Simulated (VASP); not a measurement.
# NiTe2 (Melonite): the relaxed cell at several levels

Which functional gives the lattice of NiTe2 (Melonite) as experiment finds it, and is a dearer one worth its cost? The levels: LDA, PBEsol, r2SCAN, r2SCAN + rVV10, optB86b-vdW, PBEsol + D3(BJ) and HSE06. LASPH is on for some levels and off for others; the table marks which. The start is a cell from a database of measured crystal structures.

Method: LDA, spin-polarised from a ferromagnetic start (one magnetic atom a cell); plane waves and PAW (Ni, Te), in the first sound run; inputs show where later runs differ, in VASP 6.6.1.

**Measured values to reproduce.**

“Topological Type-II Dirac Fermions Approaching the Fermi Level in a Transition Metal Dichalcogenide NiTe2” (2018, arxiv:1808.07610) reports for NiTe2, CdI2-type trigonal (1T), by powder XRD, Rietveld (crystals grown from Te solution, 300 K): lattice constant a (a from Rietveld refinement) 3.855 ± 0.0009 Å.

The database entry behind the starting cell differs from later determinations by our own check (c about 0.7 % long), so it need not match the best structure at ambient conditions.

## Step 1: Starting point

Before any relaxation, the start is as follows. It takes space group P-3m1 (No. 164, trigonal). Conventional cell: a = 3.861 Å, b = 3.861 Å, c = 5.297 Å, α = 90.00°, β = 90.00°, γ = 120.00°. Nearest to Ni lie 6 Te at 2.59 Å. Te has 3 Ni at 2.59 Å nearest. Farther neighbours and most contacts between anions are not listed.

As a file:

```xyz
3
Lattice="3.8610 0.0000 0.0000 -1.9305 3.3437 0.0000 0.0000 0.0000 5.2970" Properties=species:S:1:pos:R:3 pbc="T T T"
Ni    0.0000    0.0000    0.0000
Te    0.0000    2.2291    1.3242
Te    1.9305    1.1146    3.9727
```

## Step 2: Relaxation with LDA

Properties are meant for the cell that this level of theory prefers, so cell and atoms are relaxed first (ISIF = 3) until forces and stress are small; EDIFFG sets the threshold. LDA, the lowest rung, knows the local density alone.

Input file INCAR:

```
SYSTEM = NiTe2
PREC = Accurate
ENCUT = 520
EDIFF = 1E-06
NELM = 100
ISMEAR = -1
SIGMA = 0.05
LREAL = .FALSE.
ALGO = Normal
GGA = CA
NBANDS = 18
ISPIN = 2
MAGMOM = 1 0 0
LMAXMIX = 4
LORBIT = 11
LWAVE = .FALSE.
LCHARG = .FALSE.
KPAR = 4
IBRION = 2
NSW = 60
ISIF = 3
EDIFFG = -0.01
```

Input file POSCAR:

```
NiTe2
1.0
    3.8610000000      0.0000000000      0.0000000000
   -1.9305000000      3.3437240840      0.0000000000
    0.0000000000      0.0000000000      5.2970000000
Ni Te
1 2
Direct
    0.0000000000      0.0000000000      0.0000000000
    0.3333333333      0.6666666667      0.2500000000
    0.6666666667      0.3333333333      0.7500000000
```

Input file KPOINTS:

```
Automatic mesh
0
Gamma
7 7 4
0 0 0
```

PAW data sets: Ni and Te (PBE family, release 64).

Run with:

```sh
$ mpirun -np 4 vasp_std
```

What it wrote:

```text
[banner, memory and clock lines left out]
running    4 mpi-ranks, on    1 nodes
 distrk:  each k-point on    1 cores,    4 groups
 distr:  one band on    1 cores,    1 groups

 POSCAR found type information on POSCAR NiTe
 POSCAR found :  2 types and       3 ions
|                                                                             |
|               ----> ADVICE to this user running VASP <----                  |
|                                                                             |
|     You enforced a specific xc type in the INCAR file but a different       |
|     [... a line on the potential file left out ...]
|     I HOPE YOU KNOW WHAT YOU ARE DOING!                                     |
|                                                                             |

 LDA part: xc-table for (Slater(with rela. corr.)+CA(PZ))
 , standard interpolation
 POSCAR, INCAR and KPOINTS ok, starting setup
 FFT: planning ... GRIDC
 FFT: planning ... GRID_SOFT
 FFT: planning ... GRID
 WAVECAR not read
 entering main loop
       N       E                     dE             d eps       ncg     rms          rms(c)
DAV:   1     0.113183578507E+03    0.11318E+03   -0.87437E+03  2016   0.110E+03
DAV:   2    -0.776754003006E+01   -0.12095E+03   -0.11579E+03  2128   0.230E+02
DAV:   3    -0.159500734089E+02   -0.81825E+01   -0.79683E+01  2498   0.667E+01
DAV:   4    -0.161550183198E+02   -0.20494E+00   -0.20426E+00  2538   0.968E+00
DAV:   5    -0.161597379330E+02   -0.47196E-02   -0.47193E-02  2554   0.156E+00    0.154E+01
DAV:   6    -0.212661004834E+02   -0.51064E+01   -0.42544E+01  2172   0.122E+02    0.231E+01
DAV:   7    -0.152727801665E+02    0.59933E+01   -0.10069E+01  2580   0.694E+01    0.607E+00
DAV:   8    -0.151168155950E+02    0.15596E+00   -0.26104E+00  2594   0.291E+01    0.435E+00
DAV:   9    -0.150139714409E+02    0.10284E+00   -0.74598E-01  2462   0.136E+01    0.196E+00
DAV:  10    -0.150155648793E+02   -0.15934E-02   -0.21261E-02  2192   0.104E+00    0.148E+00
DAV:  11    -0.150141000537E+02    0.14648E-02   -0.27241E-03  2508   0.820E-01    0.791E-01
DAV:  12    -0.150139321079E+02    0.16795E-03   -0.68849E-04  2730   0.287E-01    0.361E-01
DAV:  13    -0.150138827255E+02    0.49382E-04   -0.47413E-05  2330   0.578E-02    0.210E-01
DAV:  14    -0.150138190914E+02    0.63634E-04   -0.81605E-05  2506   0.157E-01    0.110E-01
DAV:  15    -0.150138057874E+02    0.13304E-04   -0.29522E-05  2942   0.752E-02    0.377E-02
DAV:  16    -0.150138044454E+02    0.13419E-05   -0.35170E-06  2136   0.190E-02    0.838E-03
DAV:  17    -0.150138043858E+02    0.59667E-07   -0.74087E-07  1088   0.108E-02
   1 F= -.15013804E+02 E0= -.15008613E+02  d E =-.150138E+02  mag=     0.0001
 curvature:   0.00 expect dE= 0.000E+00 dE for cont linesearch  0.000E+00
 trial: gam= 0.00000 g(F)=  0.127E-01 g(S)=  0.226E+00 ort = 0.000E+00 (trialstep = 0.100E+01)
 search vector abs. value=  0.238E+00
 bond charge predicted
       N       E                     dE             d eps       ncg     rms          rms(c)
DAV:   1    -0.187891495654E+02   -0.37753E+01   -0.35546E+01  2216   0.913E+01    0.203E+01
DAV:   2    -0.296585420143E+02   -0.10869E+02   -0.11368E+02  2160   0.198E+02    0.355E+01
DAV:   3    -0.163782792032E+02    0.13280E+02   -0.22550E+01  2492   0.108E+02    0.879E+00
DAV:   4    -0.150195694050E+02    0.13587E+01   -0.50998E+00  2772   0.448E+01    0.389E+00
DAV:   5    -0.150292503444E+02   -0.96809E-02   -0.10580E+00  2260   0.826E+00    0.300E+00
DAV:   6    -0.150238770616E+02    0.53733E-02   -0.21069E-02  2956   0.145E+00    0.281E+00
DAV:   7    -0.150208169871E+02    0.30601E-02   -0.30611E-03  2668   0.787E-01    0.218E+00
DAV:   8    -0.150156602531E+02    0.51567E-02   -0.15987E-02  2278   0.240E+00    0.334E-01
DAV:   9    -0.150156949504E+02   -0.34697E-04   -0.98715E-04  2248   0.203E-01    0.238E-01
DAV:  10    -0.150156707857E+02    0.24165E-04   -0.16397E-05  2524   0.371E-02    0.191E-01
DAV:  11    -0.150156239945E+02    0.46791E-04   -0.55177E-05  2138   0.528E-02    0.758E-02
DAV:  12    -0.150156198553E+02    0.41392E-05   -0.11016E-05  2650   0.427E-02    0.462E-02
DAV:  13    -0.150156189553E+02    0.90002E-06   -0.11218E-06  1354   0.125E-02
   2 F= -.15015619E+02 E0= -.15010927E+02  d E =-.181457E-02  mag=     0.0000
[... from here on, the cycles between the ionic steps are left out ...]
   3 F= -.15077948E+02 E0= -.15073031E+02  d E =-.641436E-01  mag=     0.0000
   4 F= -.15077943E+02 E0= -.15073030E+02  d E =-.641382E-01  mag=    -0.0000
   5 F= -.15079097E+02 E0= -.15074009E+02  d E =-.115449E-02  mag=    -0.0000
   6 F= -.15080873E+02 E0= -.15075445E+02  d E =-.293055E-02  mag=     0.0000
   7 F= -.15080906E+02 E0= -.15075452E+02  d E =-.296364E-02  mag=     0.0000
   8 F= -.15080909E+02 E0= -.15075458E+02  d E =-.296615E-02  mag=     0.0000
   9 F= -.15080908E+02 E0= -.15075461E+02  d E =-.296580E-02  mag=     0.0000
  10 F= -.15080846E+02 E0= -.15075404E+02  d E =0.624776E-04  mag=    -0.0000
  11 F= -.15080919E+02 E0= -.15075474E+02  d E =-.110272E-04  mag=     0.0000
 curvature:  -0.34 expect dE=-0.269E-04 dE for cont linesearch -0.239E-04
 ZBRENT: interpolating
 opt :   0.3336  next Energy=   -15.080920 (dE=-0.112E-04)
 bond charge predicted
       N       E                     dE             d eps       ncg     rms          rms(c)
DAV:   1    -0.150810282958E+02   -0.10886E-03   -0.10773E-03  2216   0.503E-01    0.103E-01
DAV:   2    -0.150815146034E+02   -0.48631E-03   -0.34368E-03  2284   0.116E+00    0.231E-01
DAV:   3    -0.150809246513E+02    0.58995E-03   -0.18738E-03  2264   0.878E-01    0.176E-02
DAV:   4    -0.150809224747E+02    0.21766E-05   -0.40143E-05  2104   0.371E-02    0.997E-03
DAV:   5    -0.150809215175E+02    0.95722E-06   -0.25832E-06  1580   0.302E-02
  12 F= -.15080922E+02 E0= -.15075475E+02  d E =-.130882E-04  mag=     0.0000
 curvature:  -0.16 expect dE=-0.564E-06 dE for cont linesearch -0.349E-06
 trial: gam=-0.12719 g(F)=  0.353E-07 g(S)=  0.354E-05 ort = 0.122E-04 (trialstep = 0.129E+01)
 search vector abs. value=  0.156E-05
 reached required accuracy - stopping structural energy minimisation
```

It took 2.1 min on 4 MPI ranks of AMD EPYC 7R43, shared host; peak memory 0.8 GiB.

Lines that name or quote the potential files are left out of all logs, and their timing lines are given in words.

OUTCAR, selected parts (step 2):

```text
ion  position               nearest neighbor table
   1  0.000  0.000  0.000-   2 2.59   3 2.59   2 2.59   3 2.59   3 2.59   2 2.59
   2  0.333  0.667  0.250-   1 2.59   1 2.59   1 2.59   3 3.46   3 3.46   3 3.46   3 3.46   3 3.46
                             3 3.46
   3  0.667  0.333  0.750-   1 2.59   1 2.59   1 2.59   2 3.46   2 3.46   2 3.46   2 3.46   2 3.46
                             2 3.46

  LATTYP: Found a hexagonal cell.
 ALAT       =     3.8610000000
 C/A-ratio  =     1.3719243719

 Subroutine GETGRP returns: Found 12 space group operations
 (whereof 12 operations were pure point group operations)

The static configuration has the point symmetry D_3d.

 Found     28 irreducible k-points:

   k-points           NKPTS =     28   k-points in BZ     NKDIM =     28   number of bands    NBANDS=     18

   dimension x,y,z NGX =    30 NGY =   30 NGZ =   40
   dimension x,y,z NGXF=    60 NGYF=   60 NGZF=   80

   ENCUT  =  520.0 eV  38.22 Ry    6.18 a.u.   7.18  7.18  9.85*2*pi/ulx,y,z

   NELECT =      22.0000    total number of electrons

 k-points in reciprocal lattice and weights: Automatic mesh
   0.00000000  0.00000000  0.00000000       0.005
   0.14285714  0.00000000  0.00000000       0.031
   0.28571429  0.00000000  0.00000000       0.031
   0.42857143  0.00000000  0.00000000       0.031
   0.14285714  0.14285714  0.00000000       0.031
   0.28571429  0.14285714  0.00000000       0.061
   0.42857143  0.14285714  0.00000000       0.031
   0.28571429  0.28571429  0.00000000       0.031
   0.00000000  0.00000000  0.25000000       0.010
[...]
0.42857143  0.14285714  0.50000000       0.031
   0.28571429  0.28571429  0.50000000       0.031

 average (electrostatic) potential at core
       1 -82.4231       2 -85.8667       3 -85.8667

 E-fermi :   8.6755

 spin component 1
 k-point     1 :       0.0000    0.0000    0.0000
  band No.  band energies     occupation
    ...
      4       4.8109      1.00000
      5       4.8109      1.00000
      6       6.3770      1.00000
      7       6.3770      1.00000
      8       6.9092      1.00000
      9       9.0182      0.00106
     10       9.0182      0.00106
     11       9.6176      0.00000
     12       9.6176      0.00000
     13      11.2910      0.00000
    ...

 k-point     2 :       0.1429    0.0000    0.0000
  band No.  band energies     occupation
    ...
      6       6.1426      1.00000
      7       6.2778      1.00000
      8       6.7619      1.00000
      9       7.5060      1.00000
     10       8.0824      0.99999
     11       9.0867      0.00027
     12      10.3537      0.00000
     13      10.9594      0.00000
     14      13.2206      0.00000
     15      14.4209      0.00000
    ...

 k-point     3 :       0.2857    0.0000    0.0000
  band No.  band energies     occupation
    ...
      7       6.0220      1.00000
      8       6.4082      1.00000
      9       6.9455      1.00000
     10       7.1248      1.00000
     11       7.7649      1.00000
     12       9.8521      0.00000
     13      10.7949      0.00000
     14      12.4379      0.00000
     15      15.1934      0.00000
     16      15.3882      0.00000
    ...

 k-point     4 :       0.4286    0.0000    0.0000
  band No.  band energies     occupation
    ...
      7       5.6773      1.00000
      8       5.7338      1.00000
      9       6.6134      1.00000
     10       6.6769      1.00000
     11       6.9026      1.00000
     12       8.7498      0.18467
     13      10.9018      0.00000
     14      11.9832      0.00000
     15      14.6871      0.00000
     16      14.7406      0.00000
    ...

 k-point     5 :       0.1429    0.1429    0.0000
  band No.  band energies     occupation
    ...
      6       5.3447      1.00000
      7       5.9588      1.00000
      8       6.5585      1.00000
      9       6.9388      1.00000
     10       7.0678      1.00000
     11       9.3002      0.00000
     12       9.5117      0.00000
     13      10.4409      0.00000
     14      13.5089      0.00000
     15      14.0875      0.00000
    ...

 k-point     6 :       0.2857    0.1429    0.0000
  band No.  band energies     occupation
    ...
      7       5.6710      1.00000
      8       6.3244      1.00000
      9       6.5666      1.00000
     10       6.7998      1.00000
     11       7.9470      1.00000
     12       9.0085      0.00128
     13       9.8543      0.00000
     14      12.7673      0.00000
     15      13.6087      0.00000
     16      15.9058      0.00000
    ...

  Total        0.0101124      0.0101124     -0.0039448      0.0000000      0.0000000      0.0000000
  in kB        0.2524603      0.2524603     -0.0984842      0.0000000      0.0000000      0.0000000
  external PRESSURE =       0.1354788 kB  Pullay stress =       0.0000000 kB

  energy-cutoff  :      520.00
  volume of cell :       64.18
      direct lattice vectors                 reciprocal lattice vectors
     3.800731841  0.000000000  0.000000000     0.263107223  0.151905026 -0.000000000
    -1.900365920  3.291530327  0.000000000    -0.000000000  0.303810052 -0.000000000
    -0.000000000  0.000000000  5.129891331     0.000000000 -0.000000000  0.194935903

 POSITION                                       TOTAL-FORCE (eV/Angst)
 -----------------------------------------------------------------------------------
      0.00000      0.00000      0.00000        -0.000000     -0.000000      0.000000
     -0.00000      2.19435      1.29037        -0.000000      0.000000      0.000605
      1.90037      1.09718      3.83952         0.000000     -0.000000     -0.000605
 -----------------------------------------------------------------------------------
    total drift:                               -0.000000     -0.000000      0.000000

  FREE ENERGIE OF THE ION-ELECTRON SYSTEM (eV)
  ---------------------------------------------------
  free  energy   TOTEN  =       -15.0809215175 eV

  energy  without entropy=      -15.0700284214  energy(sigma->0) =      -15.07547497

 reached required accuracy - stopping structural energy minimisation

 total charge
# of ion       s       p       d       tot
------------------------------------------
    1        0.464   0.543   8.454   9.461
    2        1.412   1.877   0.071   3.360
    3        1.412   1.877   0.071   3.360
--------------------------------------------------
tot          3.287   4.297   8.597  16.181

 magnetization (x)
# of ion       s       p       d       tot
------------------------------------------
    1        0.000   0.000   0.000   0.000
    2        0.000   0.000   0.000   0.000
    3        0.000   0.000   0.000   0.000
--------------------------------------------------
tot          0.000   0.000   0.000   0.000

[... 1 further part left out ...]
```

The moments of the start collapse, so the state is non-magnetic; other starts or orders were not tried. The k-mesh is coarse for a metal. The PAW data sets were made with PBE, though LDA sets exist; this is a small mismatch. The run keeps the 12 symmetry operations of its start, so it cannot find a distortion of lower symmetry.

The steps of the relaxation:

| step | energy less that of the first step (eV) | largest force (eV/Å) | pressure (GPa) | volume (Å³) |
| --- | --- | --- | --- | --- |
| 1 | 0.0000 | 0.3635 | -5.07 | 68.38 |
| 2 | -0.0018 | 0.6092 | 6.05 | 61.50 |
| 3 | -0.0641 | 0.0806 | -0.15 | 64.76 |
| 4 | -0.0641 | 0.0906 | -0.04 | 64.69 |
| 5 | -0.0653 | 0.0719 | 0.00 | 64.56 |
| 6 | -0.0671 | 0.0141 | 0.04 | 64.19 |
| 7 | -0.0671 | 0.0015 | 0.07 | 64.12 |
| 8 | -0.0671 | 0.0035 | 0.09 | 64.13 |
| 9 | -0.0671 | 0.0056 | 0.09 | 64.14 |
| 10 | -0.0670 | 0.0164 | -0.11 | 64.31 |
| 11 | -0.0671 | 0.0045 | -0.10 | 64.21 |
| 12 | -0.0671 | 0.0006 | 0.01 | 64.18 |

| conventional cell, symmetrised | before | after | change |
| --- | --- | --- | --- |
| a (Å) | 3.861 | 3.801 | -1.6 % |
| b (Å) | 3.861 | 3.801 | -1.6 % |
| c (Å) | 5.297 | 5.130 | -3.2 % |
| volume (Å³/atom) | 22.79 | 21.39 | -6.2 % |

Final coordinates:

```cif
data_structure
_symmetry_space_group_name_H-M 'P 1'
_symmetry_Int_Tables_number 1
_cell_length_a 3.8007
_cell_length_b 3.8007
_cell_length_c 5.1299
_cell_angle_alpha 90.000
_cell_angle_beta 90.000
_cell_angle_gamma 120.000
_cell_volume 64.18
loop_
_atom_site_label
_atom_site_type_symbol
_atom_site_fract_x
_atom_site_fract_y
_atom_site_fract_z
_atom_site_occupancy
Ni1 Ni 0.00000 0.00000 0.00000 1
Te2 Te 0.33333 0.66667 0.25154 1
Te3 Te 0.66667 0.33333 0.74846 1
```

This step gave:

- electrons: 22
- bands: 18
- irreducible k-points: 28
- symmetry operations: 12
- free energy (TOTEN): -15.08 eV
- energy at zero smearing: -15.08 eV
- Fermi energy: 8.675 eV
- pressure: 0.01355 GPa
- metallic: yes
- SCF cycles over all ionic steps: 94

The spin moment in the PAW sphere vanishes on all atoms.

It ends with a largest force of 0.001 eV/Å and a pressure of 0.01 GPa. The volume lies -6.2 % from that of the database's start, which holds the thermal and zero-point expansion of its experiment. LDA is known to overbind. The conventional cell has a = 3.801 and c = 5.130 Å.

(Continued in part 2 of 4.)

[Lines on the potential files, build, host, timing and source positions are cut from VASP's logs without a mark.]

[Logs are printed without paths, hosts, clocks, repeated set-up lines and the standing remarks that a program may print on its own settings, such as how far it seeks lower states.]

[Hosts, paths, dates, database ids (printed as entryN), source tags and the programs' standing remarks are cut or masked in the printed files.]

[A measured line is paired with the nearest computed mode of its activity, which favours agreement.]

[In band tables of VASP the shares of atoms and orbitals are scaled to a sum of 1 inside the atoms' spheres.]
